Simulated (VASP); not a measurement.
# CuPt (R-3m) in VASP: single point with PBEsol

Aim: the single point of CuPt with PBEsol.

Program: VASP 6.6.1. These are calculated values, not measurements. Logs are shortened: lines on timing, memory, paths and dates and some standing lists are left out, and cuts for length are marked.

### Step 1. The cell of the first run

It takes space group R-3m (No. 166, trigonal). The conventional cell has a = 2.702 Å, b = 2.702 Å, c = 12.723 Å, α = 90.00°, β = 90.00°, γ = 120.00°. Within 3.5 Å of Cu (site symmetry -3m) lie 6 Pt at 2.63 Å and 6 Cu at 2.70 Å. Pt (site symmetry -3m) has 6 Cu at 2.63 Å and 6 Pt at 2.70 Å within 3.5 Å.

### Step 2. Single point, PBEsol

The input, INCAR:

```
ALGO = Fast
EDIFF = 1E-6
ENCUT = 520
GGA = PS
ISIF = 2
ISMEAR = 0
LASPH = True
LCHARG = False
LREAL = False
LWAVE = False
NBANDS = 18
NELM = 100
PREC = Accurate
SIGMA = 0.1
```

The input, KPOINTS:

```
k-points
0
Gamma
  18 18 18
```

The input, POSCAR:

```
CuPt
1.0
    1.3507527133      0.7798574426      4.2410915475
   -1.3507527133      0.7798574426      4.2410915475
    0.0000000000     -1.5597148852      4.2410915475
Cu Pt
1 1
Direct
    0.0000000000      0.0000000000      0.0000000000
    0.5000000000      0.5000000000      0.5000000000
```

Potentials or basis: VASP PAW PBE potentials, release 64 (Cu, Pt).

Run with:

```console
$ cat potpaw_PBE.64/Cu/POTCAR potpaw_PBE.64/Pt/POTCAR > POTCAR
$ mpirun -np 1 vasp_std > vasp.out
```

OUTCAR:

```text
EDIFF = 1E-6
   ENCUT = 520
   GGA = PS
   ISIF = 2
   ISMEAR = 0
   LASPH = True
   LREAL = False
   NELM = 100
   PREC = Accurate

 ion  position               nearest neighbor table
   1  0.000  0.000  0.000-   2 2.63   2 2.63   2 2.63   2 2.63   2 2.63   2 2.63
   2  0.500  0.500  0.500-   1 2.63   1 2.63   1 2.63   1 2.63   1 2.63   1 2.63

  LATTYP: Found a trigonal (rhomboedric) cell.
 ALAT       =     4.5188016152
 COS(alpha) =     0.8212956426

  Lattice vectors:

 A1 = (   1.3507527133,   0.7798574426,   4.2410915475)
 A2 = (  -1.3507527133,   0.7798574426,   4.2410915475)
 A3 = (   0.0000000000,  -1.5597148852,   4.2410915475)

Analysis of symmetry for initial positions (statically):
=====================================================================
 Subroutine PRICEL returns:
 Original cell was already a primitive cell.

 Routine SETGRP: Setting up the symmetry group for a
 trigonal (rhombohedral) supercell.

 Subroutine GETGRP returns: Found 12 space group operations
 (whereof 12 operations were pure point group operations)
 out of a pool of 12 trial point group operations.

The static configuration has the point symmetry D_3d.

Analysis of symmetry for dynamics (positions and initial velocities):
=====================================================================
 Subroutine PRICEL returns:
 Original cell was already a primitive cell.

 Routine SETGRP: Setting up the symmetry group for a
 trigonal (rhombohedral) supercell.

 Subroutine GETGRP returns: Found 12 space group operations
 (whereof 12 operations were pure point group operations)
 out of a pool of 12 trial point group operations.

The dynamic configuration has the point symmetry D_3d.

 Subroutine INISYM returns: Found 12 space group operations
 (whereof 12 operations are pure point group operations),
 and found     1 'primitive' translations

----------------------------------------------------------------------------------------

                                     Primitive cell

  volume of cell :      26.8053

  direct lattice vectors                    reciprocal lattice vectors
     1.350752713  0.779857443  4.241091547     0.370163980  0.213714273  0.078596118
    -1.350752713  0.779857443  4.241091547    -0.370163980  0.213714273  0.078596118
     0.000000000 -1.559714885  4.241091547     0.000000000 -0.427428547  0.078596118

  length of vectors
     4.518801615  4.518801615  4.518801615     0.434594653  0.434594653  0.434594653

  position of ions in fractional coordinates (direct lattice)
     0.000000000  0.000000000  0.000000000
     0.500000000  0.500000000  0.500000000

  ion indices of the primitive-cell ions
   primitive index   ion index
                 1           1
                 2           2

----------------------------------------------------------------------------------------

 KPOINTS: k-points

Automatic generation of k-mesh.
 Grid dimensions read from file:
 generate k-points for:   18   18   18

 Generating k-lattice:

  Cartesian coordinates                     Fractional coordinates (reciprocal lattice)
     0.020564666  0.011873015  0.004366451     0.055555556  0.000000000  0.000000000
    -0.020564666  0.011873015  0.004366451     0.000000000  0.055555556  0.000000000
     0.000000000 -0.023746030  0.004366451     0.000000000  0.000000000  0.055555556

  Length of vectors
     0.024144147  0.024144147  0.024144147

  Shift w.r.t. Gamma in fractional coordinates (k-lattice)
     0.000000000  0.000000000  0.000000000

 Subroutine IBZKPT returns following result:
 ===========================================

 Found    580 irreducible k-points:

 Following reciprocal coordinates:
            Coordinates               Weight
  0.000000  0.000000  0.000000      1.000000
  0.055556 -0.000000 -0.000000      6.000000
  0.111111 -0.000000 -0.000000      6.000000
  0.166667  0.000000 -0.000000      6.000000
  0.222222 -0.000000  0.000000      6.000000
  0.277778  0.000000 -0.000000      6.000000
[... 16 lines left out ...]
 -0.277778  0.055556  0.000000     12.000000
 -0.222222  0.055556 -0.000000     12.000000
 [... further k-points ...]
   k-points           NKPTS =    580   k-points in BZ     NKDIM =    580   number of bands    NBANDS=     18
   number of dos      NEDOS =    301   number of ions     NIONS =      2
   total plane-waves  NPLWV =  46656
   dimension x,y,z NGX =    36 NGY =   36 NGZ =   36
   dimension x,y,z NGXF=    72 NGYF=   72 NGZF=   72
   ions per type =               1   1
   NGX,Y,Z   is equivalent  to a cutoff of  13.24, 13.24, 13.24 a.u.
   NGXF,Y,Z  is equivalent  to a cutoff of  26.49, 26.49, 26.49 a.u.
 SYSTEM =  unknown system
   PREC   = accura    normal or accurate (medium, high low for compatibility)
   ISTART =      0    job   : 0-new  1-cont  2-samecut
   ICHARG =      2    charge: 1-file 2-atom 10-const
   ISPIN  =      1    spin polarized calculation?
   LNONCOLLINEAR =      F non collinear calculations
   LSORBIT =      F    spin-orbit coupling
   LASPH  =      T    aspherical Exc in radial PAW
   ENCUT  =  520.0 eV  38.22 Ry    6.18 a.u.   8.40  8.40  8.40*2*pi/ulx,y,z
   NELM   =    100;   NELMIN=  2; NELMDL= -5     # of ELM steps
   EDIFF  = 0.1E-05   stopping-criterion for ELM
   LREAL  =      F    real-space projection
   EDIFFG = 0.1E-04   stopping-criterion for IOM
   NSW    =      0    number of steps for IOM
   IBRION =     -1    ionic relax: 0-MD 1-quasi-New 2-CG
   NFREE  =      0    steps in history (QN), initial steepest desc. (CG)
   ISIF   =      2    stress and relaxation
   ISYM   =      2    0-nonsym 1-usesym 2-fastsym
   POTIM  = 0.5000    time-step for ionic-motion
   TEBEG  =    0.0;   TEEND  =   0.0 temperature during run
   PSTRESS=    0.0 pullay stress
   NELECT =      21.0000    total number of electrons
   NUPDOWN=      -1.0000    fix difference up-down
   EMIN   =  10.00;   EMAX   =-10.00  energy-range for DOS
   EFERMI =   0.00;   METHOD = LEGACY
   ISMEAR =     0;   SIGMA  =   0.10  broadening in eV -4-tet -1-fermi 0-gaus
   EFERMI_NEDOS =   21; number of points for ismear=-14 and -15
   IALGO  =     68    algorithm
   IMIX   =      4    mixing-type and parameters
     AMIX     =   0.40;   BMIX     =  1.00
     AMIX_MAG =   1.60;   BMIX_MAG =  1.00
  volume/ion in A,a.u.               =      13.40        90.45
  Fermi-wavevector in a.u.,A,eV,Ry     =   1.509181  2.851938 30.988993  2.277627
  Thomas-Fermi vector in A             =   2.619537
   LORBIT       =      0    0 simple, 1 ext, 2 COOP (PROOUT), +10 PAW based schemes
   GGA     = PS    functional components
   LHFCALC =     F    Hartree Fock is set to
   AEXX    =    0.0000 exact exchange contribution
   IVDW    =     0    specifies the selected vdW correction
   LEPSILON=     F    determine dielectric tensor
   LRPA    =     F    only Hartree local field effects (RPA)
 non-spin polarized calculation
 RMM-DIIS sequential band-by-band and
 Gauss-broadening in eV      SIGMA  =   0.10
  energy-cutoff  :      520.00
  volume of cell :       26.81
 maximum number of plane-waves:       734
 NGX is ok and might be reduce to    36
   NGX = 17   NGY = 17   NGZ = 17

 number of electron      21.0000001 magnetization

 Free energy of the ion-electron system (eV)
  ---------------------------------------------------
  ext. energy  EPLUGINS =         0.00000000
  ---------------------------------------------------
  free energy    TOTEN  =       -11.58435379 eV

  energy without entropy =      -11.57726463  energy(sigma->0) =      -11.58080921

 E-fermi :   9.3959     XC(G=0): -13.3020

 val. band max:        9.3949954324   @ k =   0.3889   0.2778   0.0000
 cond. band min:       9.4028277150   @ k =  -0.3889   0.1667   0.1111
 fundamental gap:      0.0078322826
 Fermi energy:         9.3959237416

 k-point     1 :       0.0000    0.0000    0.0000
  band No.  band energies     occupation
      1      -0.4900      2.00000
      2       3.0138      2.00000
      3       5.6139      2.00000
      4       5.6139      2.00000
      5       6.5715      2.00000
      6       6.5715      2.00000
[... 10 lines left out ...]
     17      28.2460      0.00000
     18      32.3626      0.00000

 k-point     2 :       0.0556   -0.0000   -0.0000
  band No.  band energies     occupation
      1      -0.3745      2.00000
      2       3.0952      2.00000
      3       5.5493      2.00000
      4       5.6952      2.00000
      5       6.5173      2.00000
      6       6.5933      2.00000
[... 10 lines left out ...]
     17      28.0899      0.00000
     18      31.5269      0.00000

 k-point     3 :       0.1111   -0.0000   -0.0000
  band No.  band energies     occupation
      1      -0.0363      2.00000
      2       3.3288      2.00000
      3       5.3768      2.00000
      4       5.9283      2.00000
      5       6.3334      2.00000
      6       6.6584      2.00000
[... 10 lines left out ...]
     17      27.8104      0.00000
     18      30.0534      0.00000

 k-point     4 :       0.1667    0.0000   -0.0000
  band No.  band energies     occupation
      1       0.4982      2.00000
      2       3.6668      2.00000
      3       5.1714      2.00000
      4       5.9807      2.00000
      5       6.2707      2.00000
      6       6.7728      2.00000
[... 10 lines left out ...]
     17      27.5228      0.00000
     18      28.7638      0.00000

 k-point     5 :       0.2222   -0.0000    0.0000
  band No.  band energies     occupation
      1       1.1766      2.00000
      2       3.9580      2.00000
      3       5.1096      2.00000
      4       5.5321      2.00000
      5       6.6045      2.00000
      6       6.6883      2.00000
[... 10 lines left out ...]
     17      27.0111      0.00000
     18      28.6932      0.00000

 k-point     6 :       0.2778    0.0000   -0.0000
  band No.  band energies     occupation
      1       1.8981      2.00000
      2       4.0189      2.00000
      3       5.0584      2.00000
      4       5.4591      2.00000
      5       6.4941      2.00000
      6       6.8080      2.00000
[... 10 lines left out ...]
     17      26.3616      0.00000
     18      28.4704      0.00000

 k-point     7 :       0.3333    0.0000    0.0000
  band No.  band energies     occupation
      1       2.4642      2.00000
      2       4.0572      2.00000
      3       4.7837      2.00000
      4       5.8734      2.00000
      5       6.3464      2.00000
      6       6.6898      2.00000
[... 10 lines left out ...]
     17      25.8011      0.00000
     18      27.1897      0.00000

 k-point     8 :       0.3889    0.0000    0.0000
  band No.  band energies     occupation
      1       2.6836      2.00000
      2       4.1354      2.00000
      3       4.8577      2.00000
      4       6.0881      2.00000
      5       6.2379      2.00000
      6       6.6477      2.00000
[... 10 lines left out ...]
     17      25.3647      0.00000
     18      26.0785      0.00000
[... 229 lines left out ...]
     17      23.9749      0.00000
     18      25.3596      0.00000

 k-point    20 :      -0.4444    0.0556   -0.0000
  band No.  band energies     occupation
      1       2.7831      2.00000
      2       4.0794      2.00000
      3       5.3961      2.00000
      4       6.0041      2.00000
      5       6.1338      2.00000
      6       6.5631      2.00000
[... 10 lines left out ...]
     17      24.3708      0.00000
     18      25.4809      0.00000

 k-point    21 :      -0.3889    0.0556   -0.0000
  band No.  band energies     occupation
      1       2.7868      2.00000
      2       4.1687      2.00000
      3       4.9399      2.00000
      4       6.0931      2.00000
      5       6.2373      2.00000
      6       6.5332      2.00000
[... 10 lines left out ...]
     17      25.0018      0.00000
     18      26.2959      0.00000

 k-point    22 :      -0.3333    0.0556   -0.0000
  band No.  band energies     occupation
      1       2.6873      2.00000
      2       4.1967      2.00000
      3       4.6301      2.00000
      4       5.9755      2.00000
      5       6.3613      2.00000
      6       6.5190      2.00000
[... 10 lines left out ...]
     17      25.7959      0.00000
     18      27.1201      0.00000

 k-point    23 :      -0.2778    0.0556    0.0000
  band No.  band energies     occupation
      1       2.2678      2.00000
      2       4.0838      2.00000
      3       4.8244      2.00000
      4       5.5983      2.00000
      5       6.4648      2.00000
      6       6.6052      2.00000
[... 10 lines left out ...]
     17      26.6236      0.00000
     18      27.9384      0.00000

 k-point    24 :      -0.2222    0.0556   -0.0000
  band No.  band energies     occupation
      1       1.5850      2.00000
      2       4.0830      2.00000
      3       5.0835      2.00000
      4       5.2986      2.00000
      5       6.6089      2.00000
      6       6.6243      2.00000
[... 10 lines left out ...]
     17      27.3264      0.00000
     18      28.4775      0.00000

 [... further k-points ...]
[... 5 lines left out ...]
  --------------------------------------------------------------------------------------
  -------------------------------------------------------------------------------------
  Total       -0.0534162     -0.0534162     -0.0209862      0.0000000     -0.0000000      0.0000000
  in kB       -3.1927428     -3.1927428     -1.2543657      0.0000000     -0.0000000      0.0000000
  external PRESSURE =      -2.5466171 kB  Pullay stress =       0.0000000 kB

 VOLUME and BASIS-vectors are now :
 -----------------------------------------------------------------------------
  energy-cutoff  :      520.00
  volume of cell :       26.81
      direct lattice vectors                 reciprocal lattice vectors
     1.350752713  0.779857443  4.241091547     0.370163980  0.213714273  0.078596118
    -1.350752713  0.779857443  4.241091547    -0.370163980  0.213714273  0.078596118
     0.000000000 -1.559714885  4.241091547     0.000000000 -0.427428547  0.078596118

 POSITION                                       TOTAL-FORCE (eV/Angst)
 -----------------------------------------------------------------------------------
      0.00000      0.00000      0.00000        -0.000000      0.000000     -0.000000
      0.00000      0.00000      6.36164         0.000000     -0.000000      0.000000
 -----------------------------------------------------------------------------------
    total drift:                                0.000000      0.000000      0.000000

  FREE ENERGIE OF THE ION-ELECTRON SYSTEM (eV)
  ---------------------------------------------------
  free  energy   TOTEN  =       -11.5843537935 eV

  energy  without entropy=      -11.5772646344  energy(sigma->0) =      -11.58080921
```

Run time: 19 min. Hardware: 1 thread of Intel Xeon 8259CL, shared host; peak memory 0.46 GiB.

What came out:

* Free energy: -11.5844 eV
* Pressure: -0.3 GPa
* Band gap on the k mesh: zero (an odd number of electrons rules out a gap without spin polarisation)

Caveat: the PAW data sets were made with another functional, which shifts forces and pressure a little; spin-orbit coupling is left out, which moves the levels of the heavy elements.
